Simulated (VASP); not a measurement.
# Sr2SiS4 (P2_1/m) in VASP: single point with LDA

Aim: the single point of Sr2SiS4 with LDA.

Everything below comes from runs of VASP 6.6.1. Logs are shortened: lines on timing, memory, paths and dates and some standing lists are left out, and cuts for length are marked.

## Step 1: The cell of the first run

It takes space group P2_1/m (No. 11, monoclinic). The conventional cell has a = 6.609 Å, b = 6.660 Å, c = 8.262 Å, α = 90.00°, β = 108.22°, γ = 90.00°. Within 4.3 Å of Sr (site symmetry m) lie 9 S at 2.96 to 3.80 Å and 4 Si at 3.51 to 3.93 Å and 4 Sr at 4.08 to 4.30 Å. Sr (site symmetry m) has 9 S at 3.04 to 4.35 Å and 3 Si at 3.71 to 3.89 Å and 2 Sr at 4.08 to 4.21 Å within 4.4 Å. Within 2.8 Å of Si (site symmetry m) lie 4 S at 2.12 to 2.13 Å. Within 2.8 Å of S (site symmetry m) lie 1 Si at 2.12 Å. Within 2.8 Å of S (site symmetry m) lie 1 Si at 2.13 Å. Within 2.8 Å of S (site symmetry 1) lie 1 Si at 2.12 Å.

## Step 2: Single point, LDA

Contents of INCAR:

```
PREC = Accurate ; ENCUT = 520
EDIFF = 1E-7 ; ISMEAR = 0
SIGMA = 0.01 ; LREAL = F
LASPH = T ; NELM = 100
ALGO = Normal ; ISIF = 2
LWAVE = F ; LCHARG = T
GGA = CA ; LELF = T
LVHAR = T ; NBANDS = 61
LUSENCCL = F
```

Contents of KPOINTS:

```
regular mesh
0
Gamma
  2 2 2
```

Contents of POSCAR:

```
Sr2SiS4
1.0
    6.6087392105      0.0000000000      0.0000000000
    0.0000000000      6.6595423800      0.0000000000
   -2.5827482587      0.0000000000      7.8482298280
Sr Si S
4 2 8
Direct
    0.2836712000      0.7500000000      0.9518091200
    0.7163288000      0.2500000000      0.0481908800
    0.2248299000      0.7500000000      0.4292637700
    0.7751701000      0.2500000000      0.5707362300
    0.7213010300      0.7500000000      0.7968462000
    0.2786989700      0.2500000000      0.2031538000
    0.8864534300      0.7500000000      0.0615759400
    0.1135465700      0.2500000000      0.9384240600
    0.9169004800      0.7500000000      0.6356679800
    0.0830995200      0.2500000000      0.3643320200
    0.5103841400      0.5019667200      0.7372482000
    0.4896158600      0.0019667200      0.2627518000
    0.4896158600      0.4980332800      0.2627518000
    0.5103841400      0.9980332800      0.7372482000
```

Potentials or basis: VASP PAW LDA potentials, release 64 (Sr_sv, Si, S).

Launch:

```console
> cat potpaw_LDA.64/Sr_sv/POTCAR potpaw_LDA.64/Si/POTCAR potpaw_LDA.64/S/POTCAR > POTCAR
> mpirun -np 1 vasp_std > vasp.out
```

OUTCAR:

```text
PREC = Accurate
   ENCUT = 520
   EDIFF = 1E-7
   ISMEAR = 0
   LREAL = F
   LASPH = T
   NELM = 100
   ISIF = 2
   GGA = CA

 ion  position               nearest neighbor table
   1  0.284  0.750  0.952-   9 2.96  12 3.01  13 3.01   7 3.03  11 3.13  14 3.13   8 3.51   8 3.51
                             5 3.51   5 3.53   7 3.80   6 3.93   6 3.93   3 4.08   3 4.21   2 4.30
   2  0.716  0.250  0.048-  10 2.96  11 3.01  14 3.01   8 3.03  13 3.13  12 3.13   7 3.51   7 3.51
                             6 3.51   6 3.53   8 3.80   5 3.93   5 3.93   4 4.08   4 4.21   1 4.30
   3  0.225  0.750  0.429-   9 3.04  12 3.05  13 3.05  11 3.12  14 3.12   7 3.16  10 3.46  10 3.46
                             5 3.71   6 3.89   6 3.89   1 4.08   1 4.21   4 4.80   4 4.80   4 4.84
   4  0.775  0.250  0.571-  10 3.04  11 3.05  14 3.05  13 3.12  12 3.12   8 3.16   9 3.46   9 3.46
                             6 3.71   5 3.89   5 3.89   2 4.08   2 4.21   3 4.80   3 4.80   3 4.84
   5  0.721  0.750  0.797-   7 2.12  11 2.12  14 2.12   9 2.13   1 3.51   1 3.53   3 3.71   4 3.89
                             4 3.89   2 3.93   2 3.93
   6  0.279  0.250  0.203-   8 2.12  12 2.12  13 2.12  10 2.13   2 3.51   2 3.53   4 3.71   3 3.89
                             3 3.89   1 3.93   1 3.93
   7  0.886  0.750  0.062-   5 2.12   1 3.03   3 3.16   2 3.51   2 3.51   1 3.80
   8  0.114  0.250  0.938-   6 2.12   2 3.03   4 3.16   1 3.51   1 3.51   2 3.80
   9  0.917  0.750  0.636-   5 2.13   1 2.96   3 3.04   4 3.46   4 3.46
  10  0.083  0.250  0.364-   6 2.13   2 2.96   4 3.04   3 3.46   3 3.46
  11  0.510  0.502  0.737-   5 2.12   2 3.01   4 3.05   3 3.12   1 3.13
  12  0.490  0.002  0.263-   6 2.12   1 3.01   3 3.05   4 3.12   2 3.13
  13  0.490  0.498  0.263-   6 2.12   1 3.01   3 3.05   4 3.12   2 3.13
  14  0.510  0.998  0.737-   5 2.12   2 3.01   4 3.05   3 3.12   1 3.13

  LATTYP: Found a simple monoclinic cell.
 ALAT       =     6.6087392105
 B/A-ratio  =     1.0076872710
 C/A-ratio  =     1.2502054483
 COS(beta)  =    -0.3125950351

  Lattice vectors:

 A1 = (   6.6087392105,   0.0000000000,   0.0000000000)
 A2 = (   0.0000000000,   6.6595423800,   0.0000000000)
 A3 = (  -2.5827482587,   0.0000000000,   7.8482298280)

Analysis of symmetry for initial positions (statically):
=====================================================================
 Subroutine PRICEL returns:
 Original cell was already a primitive cell.

 Routine SETGRP: Setting up the symmetry group for a
 simple monoclinic supercell.

 Subroutine GETGRP returns: Found  4 space group operations
 (whereof  2 operations were pure point group operations)
 out of a pool of  4 trial point group operations.

The static configuration has the point symmetry S_2 .
 The point group associated with its full space group is C_2h.

Analysis of symmetry for dynamics (positions and initial velocities):
=====================================================================
 Subroutine PRICEL returns:
 Original cell was already a primitive cell.

 Routine SETGRP: Setting up the symmetry group for a
 simple monoclinic supercell.

 Subroutine GETGRP returns: Found  4 space group operations
 (whereof  2 operations were pure point group operations)
 out of a pool of  4 trial point group operations.

The dynamic configuration has the point symmetry S_2 .
 The point group associated with its full space group is C_2h.

 Subroutine INISYM returns: Found  4 space group operations
 (whereof  2 operations are pure point group operations),
 and found     1 'primitive' translations

----------------------------------------------------------------------------------------

                                     Primitive cell

  volume of cell :     345.4098

  direct lattice vectors                    reciprocal lattice vectors
     6.608739210  0.000000000  0.000000000     0.151314792 -0.000000000  0.049795690
     0.000000000  6.659542380  0.000000000     0.000000000  0.150160468 -0.000000000
    -2.582748259  0.000000000  7.848229828     0.000000000  0.000000000  0.127417268

  length of vectors
     6.608739210  6.659542380  8.262281767     0.159297762  0.150160468  0.127417268

  position of ions in fractional coordinates (direct lattice)
     0.283671200  0.750000000  0.951809120
     0.716328800  0.250000000  0.048190880
[... 43 lines left out ...]
     0.000000000  0.000000000  0.063708634     0.000000000  0.000000000  0.500000000

  Length of vectors
     0.079648881  0.075080234  0.063708634

  Shift w.r.t. Gamma in fractional coordinates (k-lattice)
     0.000000000  0.000000000  0.000000000

 Subroutine IBZKPT returns following result:
 ===========================================

 Found      8 irreducible k-points:

 Following reciprocal coordinates:
            Coordinates               Weight
  0.000000  0.000000  0.000000      1.000000
  0.500000  0.000000  0.000000      1.000000
  0.000000  0.500000  0.000000      1.000000
  0.500000  0.500000  0.000000      1.000000
  0.000000  0.000000  0.500000      1.000000
  0.500000  0.000000  0.500000      1.000000
  0.000000  0.500000  0.500000      1.000000
  0.500000  0.500000  0.500000      1.000000
   k-points           NKPTS =      8   k-points in BZ     NKDIM =      8   number of bands    NBANDS=     61
   number of dos      NEDOS =    301   number of ions     NIONS =     14
   total plane-waves  NPLWV = 160000
   dimension x,y,z NGX =    50 NGY =   50 NGZ =   64
   dimension x,y,z NGXF=   100 NGYF=  100 NGZF=  128
   ions per type =               4   2   8
   NGX,Y,Z   is equivalent  to a cutoff of  12.58, 12.48, 12.88 a.u.
   NGXF,Y,Z  is equivalent  to a cutoff of  25.16, 24.96, 25.75 a.u.
 SYSTEM =  unknown system
   PREC   = accura    normal or accurate (medium, high low for compatibility)
   ISTART =      0    job   : 0-new  1-cont  2-samecut
   ICHARG =      2    charge: 1-file 2-atom 10-const
   ISPIN  =      1    spin polarized calculation?
   LNONCOLLINEAR =      F non collinear calculations
   LSORBIT =      F    spin-orbit coupling
   LASPH  =      T    aspherical Exc in radial PAW
   ENCUT  =  520.0 eV  38.22 Ry    6.18 a.u.  12.29 12.38 15.36*2*pi/ulx,y,z
   NELM   =    100;   NELMIN=  2; NELMDL= -5     # of ELM steps
   EDIFF  = 0.1E-06   stopping-criterion for ELM
   LREAL  =      F    real-space projection
   EDIFFG = 0.1E-05   stopping-criterion for IOM
   NSW    =      0    number of steps for IOM
   IBRION =     -1    ionic relax: 0-MD 1-quasi-New 2-CG
   NFREE  =      0    steps in history (QN), initial steepest desc. (CG)
   ISIF   =      2    stress and relaxation
   ISYM   =      2    0-nonsym 1-usesym 2-fastsym
   POTIM  = 0.5000    time-step for ionic-motion
   TEBEG  =    0.0;   TEEND  =   0.0 temperature during run
   PSTRESS=    0.0 pullay stress
   NELECT =      96.0000    total number of electrons
   NUPDOWN=      -1.0000    fix difference up-down
   EMIN   =  10.00;   EMAX   =-10.00  energy-range for DOS
   EFERMI =   0.00;   METHOD = LEGACY
   ISMEAR =     0;   SIGMA  =   0.01  broadening in eV -4-tet -1-fermi 0-gaus
   EFERMI_NEDOS =   21; number of points for ismear=-14 and -15
   IALGO  =     38    algorithm
   IMIX   =      4    mixing-type and parameters
     AMIX     =   0.40;   BMIX     =  1.00
     AMIX_MAG =   1.60;   BMIX_MAG =  1.00
  volume/ion in A,a.u.               =      24.67       166.50
  Fermi-wavevector in a.u.,A,eV,Ry     =   1.068367  2.018920 15.529790  1.141407
  Thomas-Fermi vector in A             =   2.204013
   LORBIT       =      0    0 simple, 1 ext, 2 COOP (PROOUT), +10 PAW based schemes
   GGA     = CA    functional components
   LHFCALC =     F    Hartree Fock is set to
   AEXX    =    0.0000 exact exchange contribution
   IVDW    =     0    specifies the selected vdW correction
   LEPSILON=     F    determine dielectric tensor
   LRPA    =     F    only Hartree local field effects (RPA)
 non-spin polarized calculation
 Gauss-broadening in eV      SIGMA  =   0.01
  energy-cutoff  :      520.00
  volume of cell :      345.41
 maximum number of plane-waves:      9359
 NGX is ok and might be reduce to    50
   NGX = 25   NGY = 25   NGZ = 31

 number of electron      96.0000001 magnetization

 Free energy of the ion-electron system (eV)
  ---------------------------------------------------
  ext. energy  EPLUGINS =         0.00000000
  ---------------------------------------------------
  free energy    TOTEN  =       -79.62118825 eV

  energy without entropy =      -79.62118825  energy(sigma->0) =      -79.62118825

 E-fermi :   2.6116     XC(G=0):  -9.3513

 val. band max:        2.5542846031   @ k =   0.0000   0.0000   0.0000
 cond. band min:       5.3000818696   @ k =   0.5000   0.0000   0.0000
 fundamental gap:      2.7457972665
 Fermi energy:         2.6115807973

 k-point     1 :       0.0000    0.0000    0.0000
  band No.  band energies     occupation
      1     -31.6539      2.00000
      2     -31.6516      2.00000
      3     -31.1293      2.00000
      4     -31.1235      2.00000
      5     -13.8730      2.00000
      6     -13.8503      2.00000
[... 493 lines left out ...]
     59       7.7759      0.00000
     60       7.7796      0.00000
 [bands above 60 left out]

------------------------ aborting loop because EDIFF is reached ----------------------------------------

  FORCE on cell =-STRESS in cart. coord.  units (eV):
  Direction    XX          YY          ZZ          XY          YZ          ZX
  --------------------------------------------------------------------------------------
  -------------------------------------------------------------------------------------
  Total       -6.4050165     -5.6231580     -6.5966217      0.0000000      0.0000000      0.1034200
  in kB      -29.7095533    -26.0829169    -30.5983107      0.0000000      0.0000000      0.4797117
  external PRESSURE =     -28.7969270 kB  Pullay stress =       0.0000000 kB

 VOLUME and BASIS-vectors are now :
 -----------------------------------------------------------------------------
  energy-cutoff  :      520.00
  volume of cell :      345.41
      direct lattice vectors                 reciprocal lattice vectors
     6.608739210  0.000000000  0.000000000     0.151314792 -0.000000000  0.049795690
     0.000000000  6.659542380  0.000000000     0.000000000  0.150160468 -0.000000000
    -2.582748259  0.000000000  7.848229828     0.000000000  0.000000000  0.127417268

 POSITION                                       TOTAL-FORCE (eV/Angst)
 -----------------------------------------------------------------------------------
     -0.58357      4.99466      7.47002        -0.023782      0.000000      0.001770
      4.60957      1.66489      0.37821         0.023782      0.000000     -0.001770
      0.37716      4.99466      3.36896         0.081681      0.000000      0.021523
      3.64883      1.66489      4.47927        -0.081681      0.000000     -0.021523
      2.70884      4.99466      6.25383         0.001788      0.000000      0.026798
      1.31715      1.66489      1.59440        -0.001788      0.000000     -0.026798
      5.69930      4.99466      0.48326         0.061673      0.000000      0.006173
     -1.67331      1.66489      7.36497        -0.061673      0.000000     -0.006173
      4.41779      4.99466      4.98887         0.099128      0.000000      0.007175
     -0.39179      1.66489      2.85936        -0.099128      0.000000     -0.007175
      1.46887      3.34287      5.78609         0.021432     -0.010656      0.011334
      2.55712      0.01310      2.06214        -0.021432     -0.010656     -0.011334
      2.55712      3.31667      2.06214        -0.021432      0.010656     -0.011334
      1.46887      6.64644      5.78609         0.021432      0.010656      0.011334
 -----------------------------------------------------------------------------------
    total drift:                                0.000000      0.000000     -0.000000

  FREE ENERGIE OF THE ION-ELECTRON SYSTEM (eV)
  ---------------------------------------------------
  free  energy   TOTEN  =       -79.6211882530 eV

  energy  without entropy=      -79.6211882530  energy(sigma->0) =      -79.62118825
```

It took 50 s on 1 × NVIDIA H100 80GB with 1 thread of AMD EPYC 7R13 (Zen 3), shared host; peak memory 1.4 GiB.

Results:

| Item | Value |
| --- | --- |
| Free energy | -79.6212 eV |
| Pressure | -2.9 GPa |
| Largest force | 0.099 eV/Å |
| Band gap on the k mesh | 2.75 eV (least direct gap 2.93 eV) |

Forces in eV/Å, atoms in the order of the input:
```
Sr  -0.024  0.000  0.002
Sr   0.024  0.000 -0.002
Sr   0.082  0.000  0.022
Sr  -0.082  0.000 -0.022
Si   0.002  0.000  0.027
Si  -0.002  0.000 -0.027
S    0.062  0.000  0.006
S   -0.062  0.000 -0.006
S    0.099  0.000  0.007
S   -0.099  0.000 -0.007
S    0.021 -0.011  0.011
S   -0.021 -0.011 -0.011
S   -0.021  0.011 -0.011
S    0.021  0.011  0.011
```

Stress tensor (GPa, compression positive):
```
-2.97  0.00  0.05
 0.00 -2.61  0.00
 0.05  0.00 -3.06
```

Caveat: the k points lie up to 0.50 Å⁻¹ apart. A k mesh can miss the band edges.
